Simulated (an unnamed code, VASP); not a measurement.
# TlI: VASP beside the unnamed code

Wanted: the spread between two codes on one cell, functional and k mesh. The cell is taken from a series of runs on this material, whose earlier steps may have relaxed or scaled it; both programs get it as it stands.

Calculated with the unnamed code; plane waves, with VASP 6.6.1 beside it; single point at PBE.

## Step 1: Starting point

It takes space group Pm-3m (No. 221, cubic). Conventional cell: a = 4.198 Å, b = 4.198 Å, c = 4.198 Å, α = 90.00°, β = 90.00°, γ = 90.00°. Nearest to Tl lie 8 I at 3.64 Å. I has 8 Tl at 3.64 Å nearest. Farther neighbours and most contacts between anions are not listed.

As a file:

```xyz
2
Lattice="4.1980 0.0000 0.0000 0.0000 4.1980 0.0000 0.0000 0.0000 4.1980" Properties=species:S:1:pos:R:3 pbc="T T T"
Tl    0.0000    0.0000    0.0000
I     2.0990    2.0990    2.0990
```

## Step 2: VASP: single point, PBE

With cell and atoms fixed, the geometry can't cause a difference; cores, projectors, grids and the points listed under the comparison can.

Lines of VASP's logs that name or quote its potential files are left out.

Input file INCAR:

```
SYSTEM = TlI
PREC = Accurate
ENCUT = 400
EDIFF = 1E-06
NELM = 100
ISMEAR = -1
SIGMA = 0.02
LREAL = .FALSE.
ALGO = Normal
GGA = PE
NBANDS = 16
LORBIT = 11
LWAVE = .FALSE.
LCHARG = .FALSE.
KPAR = 2
ISIF = 2
```

Input file POSCAR:

```
TlI
1.0
    4.1980000000      0.0000000000      0.0000000000
    0.0000000000      4.1980000000      0.0000000000
    0.0000000000      0.0000000000      4.1980000000
Tl I
1 1
Direct
    0.0000000000      0.0000000000      0.0000000000
    0.5000000000      0.5000000000      0.5000000000
```

Input file KPOINTS:

```
Automatic mesh
0
Gamma
6 6 6
0 0 0
```

PAW data sets: Tl_d and I (PBE family, release 64).

The run is started by

```
> mpirun -np 2 vasp_std
```

Numbers of over 12 decimals in the logs are rounded to 6 here.

Log:

```text
[banner, memory and clock lines left out]
running    2 mpi-ranks, on    1 nodes
 distrk:  each k-point on    1 cores,    2 groups
 distr:  one band on    1 cores,    1 groups

 POSCAR found type information on POSCAR TlI
 POSCAR found :  2 types and       2 ions
 LDA part: xc-table for (Slater+PW92), standard interpolation
 POSCAR, INCAR and KPOINTS ok, starting setup
 FFT: planning ... GRIDC
 FFT: planning ... GRID_SOFT
 FFT: planning ... GRID
 WAVECAR not read
 entering main loop
       N       E                     dE             d eps       ncg     rms          rms(c)
DAV:   1     0.740211162972E+02    0.74021E+02   -0.81075E+03   672   0.846E+02
DAV:   2    -0.279045263229E+01   -0.76812E+02   -0.74503E+02   808   0.187E+02
DAV:   3    -0.511524283643E+01   -0.23248E+01   -0.23221E+01   784   0.296E+01
DAV:   4    -0.514401077526E+01   -0.28768E-01   -0.28767E-01   928   0.354E+00
DAV:   5    -0.514428251937E+01   -0.27174E-03   -0.27174E-03   816   0.250E-01    0.254E+00
DAV:   6    -0.500840165933E+01    0.13588E+00   -0.19612E-01   664   0.224E+00    0.165E+00
DAV:   7    -0.498923145953E+01    0.19170E-01   -0.10899E-01   696   0.150E+00    0.839E-01
DAV:   8    -0.499047841454E+01   -0.12470E-02   -0.13347E-02   712   0.783E-01    0.153E-01
DAV:   9    -0.499024206628E+01    0.23635E-03   -0.12100E-03   720   0.242E-01    0.408E-02
DAV:  10    -0.499031123113E+01   -0.69165E-04   -0.14120E-04   768   0.628E-02    0.198E-02
DAV:  11    -0.499033109811E+01   -0.19867E-04   -0.29236E-05   712   0.375E-02    0.132E-02
DAV:  12    -0.499033051553E+01    0.58258E-06   -0.24687E-06   752   0.810E-03
   1 F= -.49903305E+01 E0= -.49903305E+01  d E =-.162905E-11
```

Hardware: 2 MPI ranks of AMD EPYC 7R43 (Zen 3), shared host.

Parts of OUTCAR (step 2):

```text
ion  position               nearest neighbor table
   1  0.000  0.000  0.000-   2 3.64   2 3.64   2 3.64   2 3.64   2 3.64   2 3.64   2 3.64   2 3.64

  LATTYP: Found a simple cubic cell.
 ALAT       =     4.1980000000

 Subroutine GETGRP returns: Found 48 space group operations
 (whereof 48 operations were pure point group operations)

The static configuration has the point symmetry O_h .

 Found     20 irreducible k-points:

   k-points           NKPTS =     20   k-points in BZ     NKDIM =     20   number of bands    NBANDS=     16

   dimension x,y,z NGX =    28 NGY =   28 NGZ =   28
   dimension x,y,z NGXF=    56 NGYF=   56 NGZF=   56

   ENCUT  =  400.0 eV  29.40 Ry    5.42 a.u.   6.85  6.85  6.85*2*pi/ulx,y,z

   NELECT =      20.0000    total number of electrons

 k-points in reciprocal lattice and weights: Automatic mesh
   0.00000000  0.00000000  0.00000000       0.005
   0.16666667  0.00000000  0.00000000       0.028
   0.33333333  0.00000000  0.00000000       0.028
   0.50000000  0.00000000  0.00000000       0.014
   0.16666667  0.16666667  0.00000000       0.056
   0.33333333  0.16666667  0.00000000       0.111
   0.50000000  0.16666667  0.00000000       0.056
   0.33333333  0.33333333  0.00000000       0.056
   0.50000000  0.33333333  0.00000000       0.056
[...]
0.50000000  0.50000000  0.33333333       0.028
   0.50000000  0.50000000  0.50000000       0.005

 average (electrostatic) potential at core
       1 -85.0619       2 -91.3270

 E-fermi :   3.8843

 k-point     1 :       0.0000    0.0000    0.0000
  band No.  band energies     occupation
    ...
      6      -6.7889      2.00000
      7      -1.0730      2.00000
      8       2.4063      2.00000
      9       2.4063      2.00000
     10       2.4063      2.00000
     11       9.1734      0.00000
     12       9.1734      0.00000
     13       9.8823      0.00000
     14       9.8823      0.00000
     15       9.8823      0.00000
    ...

 k-point     2 :       0.1667    0.0000    0.0000
  band No.  band energies     occupation
    ...
      6      -6.7881      2.00000
      7      -1.3543      2.00000
      8       2.4806      2.00000
      9       2.5398      2.00000
     10       2.5398      2.00000
     11       8.1512      0.00000
     12       9.3321      0.00000
     13       9.4187      0.00000
     14       9.4187      0.00000
     15      10.5537      0.00000
    ...

 k-point     3 :       0.3333    0.0000    0.0000
  band No.  band energies     occupation
    ...
      6      -6.7865      2.00000
      7      -1.9178      2.00000
      8       2.8416      2.00000
      9       2.8416      2.00000
     10       2.8818      2.00000
     11       6.2932      0.00000
     12       8.5402      0.00000
     13       8.5402      0.00000
     14       9.7575      0.00000
     15      12.9331      0.00000
    ...

  Total        0.5385452      0.5385452      0.5385452      0.0000000      0.0000000      0.0000000
  in kB       11.6628694     11.6628694     11.6628694      0.0000000      0.0000000      0.0000000
  external PRESSURE =      11.6628694 kB  Pullay stress =       0.0000000 kB

  energy-cutoff  :      400.00
  volume of cell :       73.98
      direct lattice vectors                 reciprocal lattice vectors
     4.198000000  0.000000000  0.000000000     0.238208671  0.000000000  0.000000000
     0.000000000  4.198000000  0.000000000     0.000000000  0.238208671  0.000000000
     0.000000000  0.000000000  4.198000000     0.000000000  0.000000000  0.238208671

 POSITION                                       TOTAL-FORCE (eV/Angst)
 -----------------------------------------------------------------------------------
      0.00000      0.00000      0.00000         0.000000      0.000000      0.000000
      2.09900      2.09900      2.09900         0.000000      0.000000      0.000000
 -----------------------------------------------------------------------------------
    total drift:                               -0.000000      0.000000      0.000000

  FREE ENERGIE OF THE ION-ELECTRON SYSTEM (eV)
  ---------------------------------------------------
  free  energy   TOTEN  =        -4.9903305155 eV

  energy  without entropy=       -4.9903305155  energy(sigma->0) =       -4.99033052

 total charge
# of ion       s       p       d       tot
------------------------------------------
    1        1.303   0.145   9.662  11.110
    2        1.512   2.780   0.008   4.301
--------------------------------------------------
tot          2.815   2.925   9.671  15.411

[... 3 further parts left out ...]
```

The run ends at a pressure of 1.17 GPa.

## Step 3: unnamed code: single point, PBE

The unnamed code runs on its default PAW (the set named soft_2) files.

The same cell, functional, mesh and smearing now go to the unnamed code, which takes its cutoff from its data sets.

Input file input.yaml:

```yaml
crystal:
  lattice:
    - [4.198, 0.0, 0.0]
    - [0.0, 4.198, 0.0]
    - [0.0, 0.0, 4.198]
  atoms:
    - { symbol: Tl, position: [0.0, 0.0, 0.0] }
    - { symbol: I, position: [0.5, 0.5, 0.5] }
kpoints:
  mp_grid: { grid: [6, 6, 6] }
scf:
  occupations: { method: fermi_dirac, width: 0.02 }
hamiltonian:
  xc: pbe
output:
  forces: true
  stress: true
  efg: { quadrupole_moments_barn: { I: -0.68822 } }
  write_density: true
  write_potential: true
  elf: true
  volumetric_format: npy
```

The run is started by

```
> dft run input.yaml --threads 2 --pin off --max-ram 4096MiB --backend cpu --events-out ev --progress --plain --runs-dir out
```

Log:

```text
I, Tl: output.efg is read without spin–orbit coupling, which moves field gradients at and beside such atoms by some per cent and up to a factor of two; PAW files take it under magnetization.noncollinear and magnetization.spin_orbit
Engine: dft, x86_64-unknown-linux-gnu
Pseudopotentials: kind: paw
Pseudopotential: Tl, paw, valence charge 13, recommended cutoff 420 eV (normal), Tl.paw
Pseudopotential: I, paw, valence charge 17, recommended cutoff 420 eV (normal), I.paw
Functional definition: PBE
  parameter kappa = 0.804
  parameter beta = 0.066725
  exchange = pbe_x(kappa = kappa, mu = beta*pi^2/3)
  correlation = pbe_c(beta = beta)
Crystal: 2 atoms, lattice volume = 73.982 Å³
Basis set: ecut = 420 eV, 1419 PW (Γ), exchange–correlation on 60×60×60 points (8 copies of the dense FFT grid, shifted against one another)
Bands: 19, of which v1, the nominal top of the filled ones, is band 15 counted from 1 (14 counted from 0)
Symmetry: 48 space group operations
Space group: Pm-3m (ITA 221), of the structure as read, at distance tolerance 4.2e-5 Å
k-points: 20 of 216
Non-local potential: Tl, projectors of the file, l = 0: 2, l = 1: 2, l = 2: 2, l = 3: 1
Non-local potential: I, projectors of the file, l = 0: 2, l = 1: 2, l = 2: 2, l = 3: 2
PAW form: soft (Blöchl's): semilocal exchange-correlation on the pseudo side does not see the compensation charge
PAW one-centre angular grid: Tl, 590 points (default); XC on 64 Gauss nodes
PAW one-centre angular grid: I, 590 points (default); XC on 64 Gauss nodes
Initial density: superposition of atomic densities (neutral atoms: chi_scale 0, normalization atom), corrected by the library's trained network
Initial wavefunctions: pseudopotential atomic-orbital guess
Functional: x = pbe(κ = 0.804, μ = 0.219515), c = pbe(β = 0.066725)
SCF iter   1: F=—  HF=-18958.306001 eV  |F-HF|=—  |Δ(HF+E_count)|=         —  Δρ=6.07e-4  dr2=4.41e-4  ethr=1.77e-3  ⟨swp⟩=7.4  Hψ=2076  notcnv=0
preconditioner: auto → Resta (q_TF=auto, 2.347 Å⁻¹)  ε∞=3.5  [insulator: Δε(μ)=1.600 eV  Ē_g=12.238 eV  σ=0.020 eV  W_gap=1.00  n_scr=18 (ndim 8)  ℏωp=19.3 eV  f_vac=0.000  D(μ)=0.00/eV (n_scr^D=0)  ε∞_Penn≈3.5]
SCF iter   2: F=—  HF=-18958.304638 eV  |F-HF|=—  |Δ(HF+E_count)|=   1.36e-3  Δρ=3.94e-4  dr2=1.87e-4  ethr=1.47e-6  ⟨swp⟩=3.0  Hψ=981  notcnv=0
SCF iter   3: F=—  HF=-18958.304646 eV  |F-HF|=—  |Δ(HF+E_count)|=   8.01e-6  Δρ=1.61e-4  dr2=1.88e-5  ethr=6.22e-7  ⟨swp⟩=3.0  Hψ=676  notcnv=0
SCF iter   4: F=—  HF=-18958.304675 eV  |F-HF|=—  |Δ(HF+E_count)|=   2.93e-5  Δρ=5.19e-5  dr2=1.83e-6  ethr=6.28e-8  ⟨swp⟩=2.0  Hψ=580  notcnv=0
SCF iter   5: F=—  HF=-18958.304677 eV  |F-HF|=—  |Δ(HF+E_count)|=   1.72e-6  Δρ=1.40e-5  dr2=1.43e-7  ethr=6.10e-9  ⟨swp⟩=2.0  Hψ=680  notcnv=0
SCF iter   6: F=-18958.304677 eV  HF=-18958.304677 eV  |F-HF|=1.26e-9  |Δ(HF+E_count)|=   1.94e-8  Δρ=2.13e-6  dr2=2.66e-9  ethr=3.33e-10  ⟨swp⟩=9.9  Hψ=2743  notcnv=0
SCF 1 converged in 6 iterations: F = -18958.304677 eV  dr2 = 2.66e-9
  greatest PAW one-centre occupation: 0.999 electrons in one spin orbital (limit 2), on the I atom at site 1 (counted from 0), in its partial waves of l = 2
SCF converged after 6 iterations
Free energy (F): -18958.304677 eV
Harris-Foulkes:  -18958.304677 eV  (|F-HF|=1.26e-9)
Internal energy: -18958.304677 eV  (E = F + TS)
E sigma→0 (E₀):  -18958.304677 eV
Fermi energy:    7.056309 eV
--- Per-component energies (eV) ---
  E_band       = -392.100984
  E_kinetic    = 520.289963
  E_local      = -2880.386783  (includes V_loc(G=0)·N_el)
  E_nonlocal   = 226.939560
  E_hartree    = 1348.764712
  E_xc         = -359.202425
  E_vxc        = -270.844902  (∫ρ·V_xc dr)
  E_paw        = -14978.106583  (= ΣΔE_a)
  E_vpaw       = -685.625676  (= ΣTr[D̂ρ^β])
  E_aug_tail   = 0.000029  (compensation charges beyond the density's cutoff)
  E_ewald      = -2836.603149
  E_smearing   = -0.000000  (= −TS)
  E_closure    = 0.000000  (closes the sum)
  Σ components = -18958.304677   (vs F -18958.304677, Δ=0.00e0)
--- Forces (eV/Å), atoms counted from 1 ---
  atom   1  Tl    -0.00000000    -0.00000000     0.00000000
  atom   2  I      0.00000000    -0.00000000     0.00000000
  max |Σ_I F_I| component: 6.51e-29 eV/Å
--- Stress (GPa, compression-positive) ---
        1.210501       0.000000       0.000000
        0.000000       1.210501       0.000000
        0.000000       0.000000       1.210501
  P = ⅓ Tr σ = 1.2105 GPa (12.105 kbar)
--- PAW observables at the nuclei: V_zz in 10²¹ V/m², potentials from the cell's mean, atoms counted from 1 ---
  atom   1  Tl V_zz =    +0.000000   η = 0.0000   by run symmetry: forbidden
            electrostatic potential = -17130.534129 V   contact ρ = none
  atom   2  I  V_zz =    +0.000000   η = 0.0000   by run symmetry: forbidden   C_q = -0.0000 MHz
            electrostatic potential = -8889.650039 V   contact ρ = none
--- Band table (eV; the first three rows and the last of 20) ---
  k-point 0: bands = [... 11 lower, 1.7654, 5.2346, 5.2346, 5.2346, 12.0141, 12.0141, 12.7123, 12.7123]
  k-point 1: bands = [... 11 lower, 1.4832, 5.3103, 5.3681, 5.3681, 10.9832, 12.1741, 12.2514, 12.2514]
  k-point 2: bands = [... 11 lower, 0.9183, 5.6696, 5.6696, 5.7140, 9.1244, 11.3744, 11.3744, 12.6046]
  k-point 19: bands = [... 11 lower, 2.8106, 4.4477, 4.4477, 4.4477, 7.8548, 7.8548, 7.8548, 18.9522]
```

Run time: 2.5 s. Hardware: 2 threads of Intel Xeon Platinum 8488C (Sapphire Rapids), shared host; peak memory 0.48 GiB.

The column dr2 measures how far the density is from self-consistency, as an energy; F and HF (Harris–Foulkes) agree once it is small.

The run ends at a pressure of 1.21 GPa.

## Step 4: Comparison

Known differences besides the PAW data sets themselves: the data sets hold 30 valence electrons in the unnamed code (default PAW (the set named soft_2) files) and 20 in VASP; the cutoff is 420 eV in the unnamed code and 400 eV in VASP; VASP leaves aspherical gradient terms in its spheres out (LASPH is not set), the unnamed code keeps them. Total energies have different zeros and are not compared.

The two programs side by side:

| quantity | unnamed code | VASP | difference |
| --- | --- | --- | --- |
| pressure (GPa) | 1.21 | 1.17 | +0.04 |
| gap on the k mesh (eV) | 1.617 | 1.618 | -0.001 |

## Step 5: Outcome

| Property | Result |
| --- | --- |
| difference in gap on the k mesh (single point, PBE) | -0.0010 eV |

The difference in gap on the k mesh is -0.0010 eV (single point, PBE), within the 0.08 eV picked in this series as the mark of a large difference. How closely two codes agree says nothing of how well the functional describes the real material.

[Lines on the potential files, build, host, timing and source positions are cut from VASP's logs without a mark.]

[Logs are printed without paths, hosts, clocks, repeated set-up lines and the standing remarks that a program may print on its own settings, such as how far it seeks lower states.]

[Hosts, paths, dates, database ids (printed as entryN), source tags and the programs' standing remarks are cut or masked in the printed files.]
